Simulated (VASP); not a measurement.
# HgPt (P4/mmm) in VASP: electric field gradients with r2SCAN

Aim: the electric field gradients of HgPt with r2SCAN.

Program: VASP 6.6.1. These are calculated values, not measurements. Logs are shortened: lines on timing, memory, paths and dates and some standing lists are left out, and cuts for length are marked.

### Step 1. The cell of the first run

Symmetry: P4/mmm, No. 123, tetragonal system. The conventional cell has a = 2.971 Å, b = 2.971 Å, c = 3.825 Å, α = 90.00°, β = 90.00°, γ = 90.00°. Hg (site symmetry 4/mmm) has 8 Pt at 2.84 Å and 6 Hg at 2.97 to 3.83 Å within 3.9 Å. Within 3.9 Å of Pt (site symmetry 4/mmm) lie 8 Hg at 2.84 Å and 6 Pt at 2.97 to 3.83 Å.

### Step 2. Electric field gradients, r2SCAN (16.88 Å³/atom)

POSCAR reads:

```
HgPt
1.0
    2.9710000000      0.0000000000      0.0000000000
    0.0000000000      2.9710000000      0.0000000000
    0.0000000000      0.0000000000      3.8250000000
Hg Pt
1 1
Direct
    0.0000000000      0.0000000000      0.0000000000
    0.5000000000      0.5000000000      0.5000000000
```

INCAR.step1 reads:

```
SYSTEM = HgPt
PREC     = Accurate       ! precision mode
ENCUT    = 470            ! plane-wave cutoff, eV
ISMEAR   = -1             ! smearing method
SIGMA    = 0.05           ! smearing width, eV
LREAL    = .False.        ! projectors in reciprocal space
LASPH    = .True.         ! aspherical terms in the spheres
NELM     = 120            ! most SCF steps
NBANDS   = 26             ! bands
GGA      = PE             ! functional
ALGO     = Normal         ! electronic algorithm
EDIFF    = 1E-5           ! SCF threshold, eV
LWAVE    = .True.         ! write WAVECAR
LCHARG   = .False.        ! write CHGCAR
GGA_COMPAT= .False.
```

INCAR.step2 reads:

```
SYSTEM = HgPt
PREC     = Accurate       ! precision mode
ENCUT    = 470            ! plane-wave cutoff, eV
EDIFF    = 1E-8           ! SCF threshold, eV
ISMEAR   = -1             ! smearing method
SIGMA    = 0.05           ! smearing width, eV
LREAL    = .False.        ! projectors in reciprocal space
LASPH    = .True.         ! aspherical terms in the spheres
NELM     = 120            ! most SCF steps
ALGO     = Normal         ! electronic algorithm
ISIF     = 2              ! what is computed and relaxed
LWAVE    = .False.        ! write WAVECAR
LCHARG   = .False.        ! write CHGCAR
METAGGA  = R2SCAN         ! meta-GGA
LMIXTAU  = .True.       
LEFG     = .True.       
NBANDS   = 26             ! bands
ISTART   = 1            
GGA_COMPAT= .False.
```

KPOINTS reads:

```
regular mesh
0
Gamma
  12 12 10
  0 0 0
```

Potentials or basis: VASP PAW PBE potentials, release 64 (Hg_sv_GW, Pt_sv_GW).

The run is started by

```sh
> cat potpaw_PBE.64/Hg_sv_GW/POTCAR potpaw_PBE.64/Pt_sv_GW/POTCAR > POTCAR
> cp INCAR.step1 INCAR
> mpirun -np 1 vasp_std > vasp.out
> cp INCAR.step2 INCAR
> mpirun -np 1 vasp_std > vasp.out
```

OUTCAR:

```text
SYSTEM = HgPt
   PREC = Accurate
   ENCUT = 470
   EDIFF = 1E-8
   ISMEAR = -1
   LREAL = .False.
   LASPH = .True.
   NELM = 120
   ISIF = 2
   METAGGA = R2SCAN
   ISTART = 1

 ion  position               nearest neighbor table
   1  0.000  0.000  0.000-   2 2.84   2 2.84   2 2.84   2 2.84   2 2.84   2 2.84   2 2.84   2 2.84

   2  0.500  0.500  0.500-   1 2.84   1 2.84   1 2.84   1 2.84   1 2.84   1 2.84   1 2.84   1 2.84

  LATTYP: Found a simple tetragonal cell.
 ALAT       =     2.9710000000
 C/A-ratio  =     1.2874453046

  Lattice vectors:

 A1 = (   2.9710000000,   0.0000000000,   0.0000000000)
 A2 = (   0.0000000000,   2.9710000000,   0.0000000000)
 A3 = (   0.0000000000,   0.0000000000,   3.8250000000)

Analysis of symmetry for initial positions (statically):
=====================================================================
 Subroutine PRICEL returns:
 Original cell was already a primitive cell.

 Routine SETGRP: Setting up the symmetry group for a
 simple tetragonal supercell.

 Subroutine GETGRP returns: Found 16 space group operations
 (whereof 16 operations were pure point group operations)
 out of a pool of 16 trial point group operations.

The static configuration has the point symmetry D_4h.

Analysis of symmetry for dynamics (positions and initial velocities):
=====================================================================
 Subroutine PRICEL returns:
 Original cell was already a primitive cell.

 Routine SETGRP: Setting up the symmetry group for a
 simple tetragonal supercell.

 Subroutine GETGRP returns: Found 16 space group operations
 (whereof 16 operations were pure point group operations)
 out of a pool of 16 trial point group operations.

The dynamic configuration has the point symmetry D_4h.

 Subroutine INISYM returns: Found 16 space group operations
 (whereof 16 operations are pure point group operations),
 and found     1 'primitive' translations

----------------------------------------------------------------------------------------

                                     Primitive cell

  volume of cell :      33.7627

  direct lattice vectors                    reciprocal lattice vectors
     2.971000000  0.000000000  0.000000000     0.336587008  0.000000000  0.000000000
     0.000000000  2.971000000  0.000000000     0.000000000  0.336587008  0.000000000
     0.000000000  0.000000000  3.825000000     0.000000000  0.000000000  0.261437908

  length of vectors
     2.971000000  2.971000000  3.825000000     0.336587008  0.336587008  0.261437908

  position of ions in fractional coordinates (direct lattice)
     0.000000000  0.000000000  0.000000000
     0.500000000  0.500000000  0.500000000

  ion indices of the primitive-cell ions
   primitive index   ion index
                 1           1
                 2           2

----------------------------------------------------------------------------------------

 KPOINTS: regular mesh

Automatic generation of k-mesh.
 Grid dimensions read from file:
 generate k-points for:   12   12   10

 Generating k-lattice:

  Cartesian coordinates                     Fractional coordinates (reciprocal lattice)
     0.028048917  0.000000000  0.000000000     0.083333333  0.000000000  0.000000000
     0.000000000  0.028048917  0.000000000     0.000000000  0.083333333  0.000000000
     0.000000000  0.000000000  0.026143791     0.000000000  0.000000000  0.100000000

  Length of vectors
     0.028048917  0.028048917  0.026143791

  Shift w.r.t. Gamma in fractional coordinates (k-lattice)
     0.000000000  0.000000000  0.000000000

 Subroutine IBZKPT returns following result:
 ===========================================

 Found    168 irreducible k-points:

 Following reciprocal coordinates:
            Coordinates               Weight
  0.000000  0.000000  0.000000      1.000000
  0.083333  0.000000  0.000000      4.000000
  0.166667  0.000000  0.000000      4.000000
  0.250000  0.000000  0.000000      4.000000
  0.333333  0.000000  0.000000      4.000000
  0.416667  0.000000  0.000000      4.000000
[... 16 lines left out ...]
  0.333333  0.333333  0.000000      4.000000
  0.416667  0.333333  0.000000      8.000000
 [... further k-points ...]
   k-points           NKPTS =    168   k-points in BZ     NKDIM =    168   number of bands    NBANDS=     26
   number of dos      NEDOS =    301   number of ions     NIONS =      2
   total plane-waves  NPLWV =  16128
   dimension x,y,z NGX =    24 NGY =   24 NGZ =   28
   dimension x,y,z NGXF=    48 NGYF=   48 NGZF=   56
   ions per type =               1   1
   NGX,Y,Z   is equivalent  to a cutoff of  13.43, 13.43, 12.17 a.u.
   NGXF,Y,Z  is equivalent  to a cutoff of  26.86, 26.86, 24.34 a.u.
 SYSTEM =  HgPt
   PREC   = accura    normal or accurate (medium, high low for compatibility)
   ISTART =      1    job   : 0-new  1-cont  2-samecut
   ICHARG =      0    charge: 1-file 2-atom 10-const
   ISPIN  =      1    spin polarized calculation?
   LNONCOLLINEAR =      F non collinear calculations
   LSORBIT =      F    spin-orbit coupling
   LASPH  =      T    aspherical Exc in radial PAW
   ENCUT  =  470.0 eV  34.54 Ry    5.88 a.u.   5.25  5.25  6.76*2*pi/ulx,y,z
   NELM   =    120;   NELMIN=  2; NELMDL=  0     # of ELM steps
   EDIFF  = 0.1E-07   stopping-criterion for ELM
   LREAL  =      F    real-space projection
   EDIFFG = 0.1E-06   stopping-criterion for IOM
   NSW    =      0    number of steps for IOM
   IBRION =     -1    ionic relax: 0-MD 1-quasi-New 2-CG
   NFREE  =      0    steps in history (QN), initial steepest desc. (CG)
   ISIF   =      2    stress and relaxation
   ISYM   =      2    0-nonsym 1-usesym 2-fastsym
   POTIM  = 0.5000    time-step for ionic-motion
   TEBEG  =    0.0;   TEEND  =   0.0 temperature during run
   PSTRESS=    0.0 pullay stress
   NELECT =      38.0000    total number of electrons
   NUPDOWN=      -1.0000    fix difference up-down
   EMIN   =  10.00;   EMAX   =-10.00  energy-range for DOS
   EFERMI =   0.00;   METHOD = LEGACY
   ISMEAR =    -1;   SIGMA  =   0.05  broadening in eV -4-tet -1-fermi 0-gaus
   EFERMI_NEDOS =   21; number of points for ismear=-14 and -15
   IALGO  =     38    algorithm
   IMIX   =      4    mixing-type and parameters
     AMIX     =   0.40;   BMIX     =  1.00
     AMIX_MAG =   1.60;   BMIX_MAG =  1.00
  volume/ion in A,a.u.               =      16.88       113.92
  Fermi-wavevector in a.u.,A,eV,Ry     =   1.702905  3.218024 39.455342  2.899886
  Thomas-Fermi vector in A             =   2.782589
   LORBIT       =      0    0 simple, 1 ext, 2 COOP (PROOUT), +10 PAW based schemes
   METAGGA = R2SCAN    functional components
   LHFCALC =     F    Hartree Fock is set to
   AEXX    =    0.0000 exact exchange contribution
   IVDW    =     0    specifies the selected vdW correction
   LEPSILON=     F    determine dielectric tensor
   LRPA    =     F    only Hartree local field effects (RPA)
 non-spin polarized calculation
  energy-cutoff  :      470.00
  volume of cell :       33.76
 maximum number of plane-waves:       802
 NGX is ok and might be reduce to    24
   NGX = 11   NGY = 11   NGZ = 13

 number of electron      38.0000000 magnetization

 Free energy of the ion-electron system (eV)
  ---------------------------------------------------
  ext. energy  EPLUGINS =         0.00000000
  ---------------------------------------------------
  free energy    TOTEN  =      -100.66526818 eV

  energy without entropy =     -100.66095945  energy(sigma->0) =     -100.66311382

 E-fermi :   9.3863     XC(G=0): -14.4084

 val. band max:        9.3728293559   @ k =   0.0833   0.0000   0.2000
 cond. band min:       9.3921233663   @ k =   0.5000   0.0833   0.4000
 fundamental gap:      0.0192940104
 Fermi energy:         9.3863120051

 k-point     1 :       0.0000    0.0000    0.0000
  band No.  band energies     occupation
      1    -108.4056      2.00000
      2     -90.6447      2.00000
      3     -56.1487      2.00000
      4     -56.1487      2.00000
      5     -56.1406      2.00000
      6     -44.3687      2.00000
[... 18 lines left out ...]
     25      26.0484      0.00000
     26      27.6426      0.00000

 k-point     2 :       0.0833    0.0000    0.0000
  band No.  band energies     occupation
      1    -108.4054      2.00000
      2     -90.6442      2.00000
      3     -56.1521      2.00000
      4     -56.1481      2.00000
      5     -56.1403      2.00000
      6     -44.3681      2.00000
[... 18 lines left out ...]
     25      26.4212      0.00000
[... 608 lines left out ...]
     25      22.1425      0.00000
     26      22.6579      0.00000

 k-point    24 :       0.4167    0.3333    0.0000
  band No.  band energies     occupation
      1    -108.4026      2.00000
      2     -90.6365      2.00000
      3     -56.1997      2.00000
      4     -56.1881      2.00000
      5     -56.1310      2.00000
      6     -44.3914      2.00000
[... 18 lines left out ...]
     25      21.2585      0.00000
     26      21.5525      0.00000

 [... further k-points ...]
[... 5 lines left out ...]
  --------------------------------------------------------------------------------------
  -------------------------------------------------------------------------------------
  Total        0.8716915      0.8716915      1.0020457      0.0000000     -0.0000000      0.0000000
  in kB       41.3653438     41.3653438     47.5511879      0.0000000     -0.0000000      0.0000000
  external PRESSURE =      43.4272918 kB  Pullay stress =       0.0000000 kB

 VOLUME and BASIS-vectors are now :
 -----------------------------------------------------------------------------
  energy-cutoff  :      470.00
  volume of cell :       33.76
      direct lattice vectors                 reciprocal lattice vectors
     2.971000000  0.000000000  0.000000000     0.336587008  0.000000000  0.000000000
     0.000000000  2.971000000  0.000000000     0.000000000  0.336587008  0.000000000
     0.000000000  0.000000000  3.825000000     0.000000000  0.000000000  0.261437908

 POSITION                                       TOTAL-FORCE (eV/Angst)
 -----------------------------------------------------------------------------------
      0.00000      0.00000      0.00000         0.000000      0.000000      0.000000
      1.48550      1.48550      1.91250         0.000000      0.000000      0.000000
 -----------------------------------------------------------------------------------
    total drift:                                0.000000      0.000000     -0.000000

  FREE ENERGIE OF THE ION-ELECTRON SYSTEM (eV)
  ---------------------------------------------------
  free  energy   TOTEN  =      -100.6652681845 eV

  energy  without entropy=     -100.6609594488  energy(sigma->0) =     -100.66311382

 Electric field gradients (V/A^2)
---------------------------------------------------------------------
 ion       V_xx      V_yy      V_zz      V_xy      V_xz      V_yz
---------------------------------------------------------------------
   1      65.877    65.877  -131.755    -0.000    -0.000    -0.000
   2     -70.784   -70.784   141.567     0.000     0.000     0.000
---------------------------------------------------------------------

 Electric field gradients after diagonalization (V/A^2)
 (convention: |V_zz| > |V_xx| > |V_yy|)
----------------------------------------------------------------------
 ion       V_xx      V_yy      V_zz     asymmetry (V_yy - V_xx)/ V_zz
----------------------------------------------------------------------
   1      65.877    65.877  -131.755       0.000
   2     -70.784   -70.784   141.567       0.000
----------------------------------------------------------------------

           NMR quadrupolar parameters

 Cq : quadrupolar parameter    Cq=e*Q*V_zz/h
 eta: asymmetry parameters     (V_yy - V_xx)/ V_zz
 Q  : nuclear electric quadrupole moment in mb (millibarn)
----------------------------------------------------------------------
 ion       Cq(MHz)       eta       Q (mb)
----------------------------------------------------------------------
   1      -0.319       0.000       1.000
   2       0.342       0.000       1.000
----------------------------------------------------------------------
```

Wall time 13 min (1 thread of AMD EPYC 7R43 (Zen 3), shared host); peak memory 0.25 GiB.

Results:

| Property | Result |
| --- | --- |
| Free energy | -100.6653 eV |
| Pressure | 4.3 GPa |
| Band gap on the k mesh | zero (bands 19 and 20 overlap by 4.10 eV) |
| Largest electric field gradient by atom | Hg -131.8; Pt +141.6 V/Å² |

Electric field gradients, principal values (V/Å²):
```tsv
atom	least	middle	greatest (by size)
1 Hg	65.877	65.877	-131.755
2 Pt	-70.784	-70.784	141.567
```

Caveat: the cell stands under pressure; without QUAD_EFG the Cq values of the log hold for a quadrupole moment of 1 mb, not for the nuclei; the PAW data sets were made with another functional, which shifts forces and pressure a little; spin-orbit coupling is left out, which moves the levels of the heavy elements.
